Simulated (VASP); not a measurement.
# K2NaRhF6 (Fm-3m) in VASP: single point with r2SCAN

Aim: the single point of K2NaRhF6 with r2SCAN.

All numbers are computed with VASP 6.6.1; they aren't measurements. Logs are shortened: lines on timing, memory, paths and dates and some standing lists are left out, and cuts for length are marked.

## 1. The cell of the first run

Symmetry: Fm-3m, No. 225, cubic system. The conventional cell has a = 8.430 Å, b = 8.430 Å, c = 8.430 Å, α = 90.00°, β = 90.00°, γ = 90.00°. Within 3.9 Å of K (site symmetry -43m) lie 12 F at 2.98 Å and 4 Rh at 3.65 Å and 4 Na at 3.65 Å. Within 2.7 Å of F (site symmetry 4mm) lie 1 Rh at 2.01 Å and 1 Na at 2.21 Å. Rh (site symmetry m-3m) has 6 F at 2.01 Å within 2.7 Å. Na (site symmetry m-3m) has 6 F at 2.21 Å within 2.9 Å.

## 2. Single point, r2SCAN

POSCAR reads:

```
K2NaRhF6
1.0
    0.0000000000      4.2150540000      4.2150540000
    4.2150540000      0.0000000000      4.2150540000
    4.2150540000      4.2150540000      0.0000000000
K F Rh Na
2 6 1 1
Direct
    0.2500000000      0.2500000000      0.2500000000
    0.7500000000      0.7500000000      0.7500000000
    0.7620000000      0.2380000000      0.2380000000
    0.2380000000      0.7620000000      0.2380000000
    0.2380000000      0.7620000000      0.7620000000
    0.7620000000      0.2380000000      0.7620000000
    0.2380000000      0.2380000000      0.7620000000
    0.7620000000      0.7620000000      0.2380000000
    0.0000000000      0.0000000000      0.0000000000
    0.5000000000      0.5000000000      0.5000000000
```

INCAR.step1 reads:

```
SYSTEM = K2NaRhF6
PREC = Accurate ; ENCUT = 520
ISMEAR = 1 ; SIGMA = 0.063
LREAL = .FALSE. ; LASPH = .TRUE.
NELM = 60 ; NBANDS = 52
GGA = PE ; ALGO = Normal
EDIFF = 1E-4 ; LWAVE = .TRUE.
LCHARG = .FALSE.
```

INCAR.step2 reads:

```
SYSTEM = K2NaRhF6
PREC = Accurate ; ENCUT = 520
EDIFF = 1E-7 ; ISMEAR = 1
SIGMA = 0.063 ; LREAL = .FALSE.
LASPH = .TRUE. ; NELM = 60
ALGO = Normal ; ISIF = 2
LWAVE = .FALSE. ; LCHARG = .FALSE.
METAGGA = R2SCAN ; LMIXTAU = .TRUE.
NBANDS = 52 ; ISTART = 1
```

KPOINTS reads:

```
Automatic mesh
0
G
  5 5 5
  0 0 0
```

Potentials or basis: VASP PAW PBE potentials, release 64 (K_sv, F, Rh_pv, Na_pv).

Run with:

```
$ cat potpaw_PBE.64/K_sv/POTCAR potpaw_PBE.64/F/POTCAR potpaw_PBE.64/Rh_pv/POTCAR potpaw_PBE.64/Na_pv/POTCAR > POTCAR
$ cp INCAR.step1 INCAR
$ mpirun -np 1 vasp_std > vasp.out
$ cp INCAR.step2 INCAR
$ mpirun -np 1 vasp_std > vasp.out
```

OUTCAR:

```text
SYSTEM = K2NaRhF6
   PREC = Accurate
   ENCUT = 520
   EDIFF = 1E-7
   ISMEAR = 1
   LREAL = .FALSE.
   LASPH = .TRUE.
   NELM = 60
   ISIF = 2
   METAGGA = R2SCAN
   ISTART = 1

 ion  position               nearest neighbor table
   1  0.250  0.250  0.250-
   2  0.750  0.750  0.750-
   3  0.762  0.238  0.238-   9 2.01  10 2.21
   4  0.238  0.762  0.238-   9 2.01  10 2.21
   5  0.238  0.762  0.762-   9 2.01  10 2.21
   6  0.762  0.238  0.762-   9 2.01  10 2.21
   7  0.238  0.238  0.762-   9 2.01  10 2.21
   8  0.762  0.762  0.238-   9 2.01  10 2.21
   9  0.000  0.000  0.000-   3 2.01   4 2.01   5 2.01   6 2.01   7 2.01   8 2.01
  10  0.500  0.500  0.500-   3 2.21   4 2.21   5 2.21   6 2.21   7 2.21   8 2.21

  LATTYP: Found a face centered cubic cell.
 ALAT       =     8.4301080000

  Lattice vectors:

 A1 = (   0.0000000000,   4.2150540000,   4.2150540000)
 A2 = (   4.2150540000,   0.0000000000,   4.2150540000)
 A3 = (   4.2150540000,   4.2150540000,   0.0000000000)

Analysis of symmetry for initial positions (statically):
=====================================================================
 Subroutine PRICEL returns:
 Original cell was already a primitive cell.

 Routine SETGRP: Setting up the symmetry group for a
 face centered cubic supercell.

 Subroutine GETGRP returns: Found 48 space group operations
 (whereof 48 operations were pure point group operations)
 out of a pool of 48 trial point group operations.

The static configuration has the point symmetry O_h .

Analysis of symmetry for dynamics (positions and initial velocities):
=====================================================================
 Subroutine PRICEL returns:
 Original cell was already a primitive cell.

 Routine SETGRP: Setting up the symmetry group for a
 face centered cubic supercell.

 Subroutine GETGRP returns: Found 48 space group operations
 (whereof 48 operations were pure point group operations)
 out of a pool of 48 trial point group operations.

The dynamic configuration has the point symmetry O_h .

 Subroutine INISYM returns: Found 48 space group operations
 (whereof 48 operations are pure point group operations),
 and found     1 'primitive' translations

----------------------------------------------------------------------------------------

                                     Primitive cell

  volume of cell :     149.7750

  direct lattice vectors                    reciprocal lattice vectors
     0.000000000  4.215054000  4.215054000    -0.118622442  0.118622442  0.118622442
     4.215054000  0.000000000  4.215054000     0.118622442 -0.118622442  0.118622442
     4.215054000  4.215054000  0.000000000     0.118622442  0.118622442 -0.118622442

  length of vectors
     5.960986533  5.960986533  5.960986533     0.205460097  0.205460097  0.205460097

  position of ions in fractional coordinates (direct lattice)
     0.250000000  0.250000000  0.250000000
     0.750000000  0.750000000  0.750000000
     0.762000000  0.238000000  0.238000000
     0.238000000  0.762000000  0.238000000
     0.238000000  0.762000000  0.762000000
     0.762000000  0.238000000  0.762000000
     0.238000000  0.238000000  0.762000000
     0.762000000  0.762000000  0.238000000
     0.000000000  0.000000000  0.000000000
     0.500000000  0.500000000  0.500000000

  ion indices of the primitive-cell ions
   primitive index   ion index
                 1           1
                 2           2
                 3           3
                 4           4
                 5           5
                 6           6
                 7           7
                 8           8
                 9           9
                10          10

----------------------------------------------------------------------------------------

 KPOINTS: Automatic mesh

Automatic generation of k-mesh.
 Grid dimensions read from file:
 generate k-points for:    5    5    5

 Generating k-lattice:

  Cartesian coordinates                     Fractional coordinates (reciprocal lattice)
    -0.023724488  0.023724488  0.023724488     0.200000000  0.000000000  0.000000000
     0.023724488 -0.023724488  0.023724488     0.000000000  0.200000000  0.000000000
     0.023724488  0.023724488 -0.023724488     0.000000000  0.000000000  0.200000000

  Length of vectors
     0.041092019  0.041092019  0.041092019

  Shift w.r.t. Gamma in fractional coordinates (k-lattice)
     0.000000000  0.000000000  0.000000000

 Subroutine IBZKPT returns following result:
 ===========================================

 Found     10 irreducible k-points:

 Following reciprocal coordinates:
            Coordinates               Weight
  0.000000  0.000000  0.000000      1.000000
  0.200000  0.000000  0.000000      8.000000
  0.400000  0.000000  0.000000      8.000000
  0.200000  0.200000  0.000000      6.000000
  0.400000  0.200000  0.000000     24.000000
 -0.400000  0.200000  0.000000     24.000000
 -0.200000  0.200000  0.000000     12.000000
  0.400000  0.400000  0.000000      6.000000
 -0.400000  0.400000  0.000000     12.000000
 -0.400000  0.400000  0.200000     24.000000
   k-points           NKPTS =     10   k-points in BZ     NKDIM =     10   number of bands    NBANDS=     52
   number of dos      NEDOS =    301   number of ions     NIONS =     10
   total plane-waves  NPLWV = 110592
   dimension x,y,z NGX =    48 NGY =   48 NGZ =   48
   dimension x,y,z NGXF=    96 NGYF=   96 NGZF=   96
   ions per type =               2   6   1   1
   NGX,Y,Z   is equivalent  to a cutoff of  13.39, 13.39, 13.39 a.u.
   NGXF,Y,Z  is equivalent  to a cutoff of  26.77, 26.77, 26.77 a.u.
 SYSTEM =  K2NaRhF6
   PREC   = accura    normal or accurate (medium, high low for compatibility)
   ISTART =      1    job   : 0-new  1-cont  2-samecut
   ICHARG =      0    charge: 1-file 2-atom 10-const
   ISPIN  =      1    spin polarized calculation?
   LNONCOLLINEAR =      F non collinear calculations
   LSORBIT =      F    spin-orbit coupling
   LASPH  =      T    aspherical Exc in radial PAW
   ENCUT  =  520.0 eV  38.22 Ry    6.18 a.u.  11.08 11.08 11.08*2*pi/ulx,y,z
   NELM   =     60;   NELMIN=  2; NELMDL=  0     # of ELM steps
   EDIFF  = 0.1E-06   stopping-criterion for ELM
   LREAL  =      F    real-space projection
   EDIFFG = 0.1E-05   stopping-criterion for IOM
   NSW    =      0    number of steps for IOM
   IBRION =     -1    ionic relax: 0-MD 1-quasi-New 2-CG
   NFREE  =      0    steps in history (QN), initial steepest desc. (CG)
   ISIF   =      2    stress and relaxation
   ISYM   =      2    0-nonsym 1-usesym 2-fastsym
   POTIM  = 0.5000    time-step for ionic-motion
   TEBEG  =    0.0;   TEEND  =   0.0 temperature during run
   PSTRESS=    0.0 pullay stress
   NELECT =      82.0000    total number of electrons
   NUPDOWN=      -1.0000    fix difference up-down
   EMIN   =  10.00;   EMAX   =-10.00  energy-range for DOS
   EFERMI =   0.00;   METHOD = LEGACY
   ISMEAR =     1;   SIGMA  =   0.06  broadening in eV -4-tet -1-fermi 0-gaus
   EFERMI_NEDOS =   21; number of points for ismear=-14 and -15
   IALGO  =     38    algorithm
   IMIX   =      4    mixing-type and parameters
     AMIX     =   0.40;   BMIX     =  1.00
     AMIX_MAG =   1.60;   BMIX_MAG =  1.00
  volume/ion in A,a.u.               =      14.98       101.07
  Fermi-wavevector in a.u.,A,eV,Ry     =   1.339264  2.530843 24.403804  1.793629
  Thomas-Fermi vector in A             =   2.467670
   LORBIT       =      0    0 simple, 1 ext, 2 COOP (PROOUT), +10 PAW based schemes
   METAGGA = R2SCAN    functional components
   LHFCALC =     F    Hartree Fock is set to
   AEXX    =    0.0000 exact exchange contribution
   IVDW    =     0    specifies the selected vdW correction
   LEPSILON=     F    determine dielectric tensor
   LRPA    =     F    only Hartree local field effects (RPA)
 non-spin polarized calculation
 Methfessel and Paxton  Order N= 1 SIGMA  =   0.06
  energy-cutoff  :      520.00
  volume of cell :      149.78
 maximum number of plane-waves:      4052
 NGX is ok and might be reduce to    48
   NGX = 23   NGY = 23   NGZ = 23

 number of electron      82.0000028 magnetization

 Free energy of the ion-electron system (eV)
  ---------------------------------------------------
  ext. energy  EPLUGINS =         0.00000000
  ---------------------------------------------------
  free energy    TOTEN  =       -84.73912446 eV

  energy without entropy =      -84.74488106  energy(sigma->0) =      -84.74104332

 E-fermi :   0.0648     XC(G=0):  -9.7482

 val. band max:        0.0264120249   @ k =  -0.4000   0.4000   0.0000
 cond. band min:       2.5637775523   @ k =   0.4000   0.4000   0.0000
 fundamental gap:      2.5373655274
 Fermi energy:         0.0647868730

 k-point     1 :       0.0000    0.0000    0.0000
  band No.  band energies     occupation
      1     -47.4839      2.00000
      2     -47.4839      2.00000
      3     -47.4838      2.00000
      4     -29.4748      2.00000
      5     -29.4503      2.00000
      6     -23.6499      2.00000
[... 44 lines left out ...]
     51      10.5693      0.00000
     52      10.5693      0.00000

 k-point     2 :       0.2000    0.0000    0.0000
  band No.  band energies     occupation
      1     -47.4839      2.00000
      2     -47.4839      2.00000
      3     -47.4838      2.00000
      4     -29.4718      2.00000
      5     -29.4520      2.00000
      6     -23.6582      2.00000
[... 44 lines left out ...]
     51      10.5507      0.00000
     52      10.5510      0.00000

 k-point     3 :       0.4000    0.0000    0.0000
  band No.  band energies     occupation
      1     -47.4839      2.00000
      2     -47.4839      2.00000
      3     -47.4838      2.00000
      4     -29.4647      2.00000
      5     -29.4572      2.00000
      6     -23.6710      2.00000
[... 44 lines left out ...]
     51      10.2513      0.00000
     52      10.4817      0.00000

 k-point     4 :       0.2000    0.2000    0.0000
  band No.  band energies     occupation
      1     -47.4839      2.00000
      2     -47.4838      2.00000
      3     -47.4838      2.00000
      4     -29.4711      2.00000
      5     -29.4523      2.00000
      6     -23.6509      2.00000
[... 44 lines left out ...]
     51      10.5654      0.00000
     52      10.5692      0.00000

 k-point     5 :       0.4000    0.2000    0.0000
  band No.  band energies     occupation
      1     -47.4839      2.00000
      2     -47.4839      2.00000
      3     -47.4839      2.00000
      4     -29.4662      2.00000
      5     -29.4556      2.00000
      6     -23.6457      2.00000
[... 44 lines left out ...]
     51      10.4572      0.00000
     52      10.5490      0.00000

 k-point     6 :      -0.4000    0.2000    0.0000
  band No.  band energies     occupation
      1     -47.4839      2.00000
      2     -47.4839      2.00000
      3     -47.4838      2.00000
      4     -29.4613      2.00000
      5     -29.4597      2.00000
      6     -23.6513      2.00000
[... 44 lines left out ...]
     51      10.1264      0.00000
     52      10.5267      0.00000

 k-point     7 :      -0.2000    0.2000    0.0000
  band No.  band energies     occupation
      1     -47.4839      2.00000
      2     -47.4839      2.00000
      3     -47.4838      2.00000
      4     -29.4678      2.00000
      5     -29.4546      2.00000
      6     -23.6586      2.00000
[... 44 lines left out ...]
     51      10.3551      0.00000
     52      10.4265      0.00000

 k-point     8 :       0.4000    0.4000    0.0000
  band No.  band energies     occupation
      1     -47.4839      2.00000
      2     -47.4839      2.00000
      3     -47.4839      2.00000
      4     -29.4652      2.00000
      5     -29.4556      2.00000
      6     -23.5999      2.00000
[... 44 lines left out ...]
     51      10.5652      0.00000
     52      10.5656      0.00000

 k-point     9 :      -0.4000    0.4000    0.0000
  band No.  band energies     occupation
      1     -47.4839      2.00000
      2     -47.4839      2.00000
      3     -47.4838      2.00000
      4     -29.4626      2.00000
      5     -29.4577      2.00000
      6     -23.6070      2.00000
[... 44 lines left out ...]
     51      10.3922      0.00000
     52      10.6991      0.00000

 k-point    10 :      -0.4000    0.4000    0.2000
  band No.  band energies     occupation
      1     -47.4839      2.00000
      2     -47.4839      2.00000
      3     -47.4839      2.00000
      4     -29.4623      2.00000
      5     -29.4583      2.00000
      6     -23.6263      2.00000
[... 44 lines left out ...]
     51      10.3484      0.00000
     52      10.5799      0.00000

------------------------ aborting loop because EDIFF is reached ----------------------------------------

  FORCE on cell =-STRESS in cart. coord.  units (eV):
  Direction    XX          YY          ZZ          XY          YZ          ZX
  --------------------------------------------------------------------------------------
  -------------------------------------------------------------------------------------
  Total       -2.6234902     -2.6234902     -2.6234902      0.0000000      0.0000000      0.0000000
  in kB      -28.0640669    -28.0640669    -28.0640669      0.0000000      0.0000000      0.0000000
  external PRESSURE =     -28.0640669 kB  Pullay stress =       0.0000000 kB

 VOLUME and BASIS-vectors are now :
 -----------------------------------------------------------------------------
  energy-cutoff  :      520.00
  volume of cell :      149.78
      direct lattice vectors                 reciprocal lattice vectors
     0.000000000  4.215054000  4.215054000    -0.118622442  0.118622442  0.118622442
     4.215054000  0.000000000  4.215054000     0.118622442 -0.118622442  0.118622442
     4.215054000  4.215054000  0.000000000     0.118622442  0.118622442 -0.118622442

 POSITION                                       TOTAL-FORCE (eV/Angst)
 -----------------------------------------------------------------------------------
      2.10753      2.10753      2.10753         0.000000     -0.000000      0.000000
      6.32258      6.32258      6.32258         0.000000     -0.000000     -0.000000
      2.00637      4.21505      4.21505        -0.337362      0.000000      0.000000
      4.21505      2.00637      4.21505         0.000000     -0.337362      0.000000
      6.42374      4.21505      4.21505         0.337362      0.000000      0.000000
      4.21505      6.42374      4.21505         0.000000      0.337362      0.000000
      4.21505      4.21505      2.00637         0.000000      0.000000     -0.337362
      4.21505      4.21505      6.42374         0.000000      0.000000      0.337362
      0.00000      0.00000      0.00000         0.000000      0.000000     -0.000000
      4.21505      4.21505      4.21505         0.000000      0.000000      0.000000
 -----------------------------------------------------------------------------------
    total drift:                                0.000000      0.000000      0.000000

  FREE ENERGIE OF THE ION-ELECTRON SYSTEM (eV)
  ---------------------------------------------------
  free  energy   TOTEN  =       -84.7391244573 eV

  energy  without entropy=      -84.7448810586  energy(sigma->0) =      -84.74104332
```

Run time: 4.8 min. Hardware: 1 thread of Intel Xeon Platinum 8375C at 2.90GHz (Ice Lake), shared host; peak memory 0.41 GiB.

Results:

| Item | Value |
| --- | --- |
| Free energy | -84.7391 eV |
| Pressure | -2.8 GPa |
| Largest force | 0.337 eV/Å |
| Band gap on the k mesh | 2.54 eV |

Forces in eV/Å, atoms in the order of the input:
```
K    0.000  0.000  0.000
K    0.000  0.000  0.000
F   -0.337  0.000  0.000
F    0.000 -0.337  0.000
F    0.337  0.000  0.000
F    0.000  0.337  0.000
F    0.000  0.000 -0.337
F    0.000  0.000  0.337
Rh   0.000  0.000  0.000
Na   0.000  0.000  0.000
```

Caveat: the PAW data sets were made with another functional, which shifts forces and pressure a little; an odd mesh through Γ misses points on the zone boundary, where band edges can lie. r2SCAN opens gaps a little over a GGA but as a rule still falls short of measured ones.
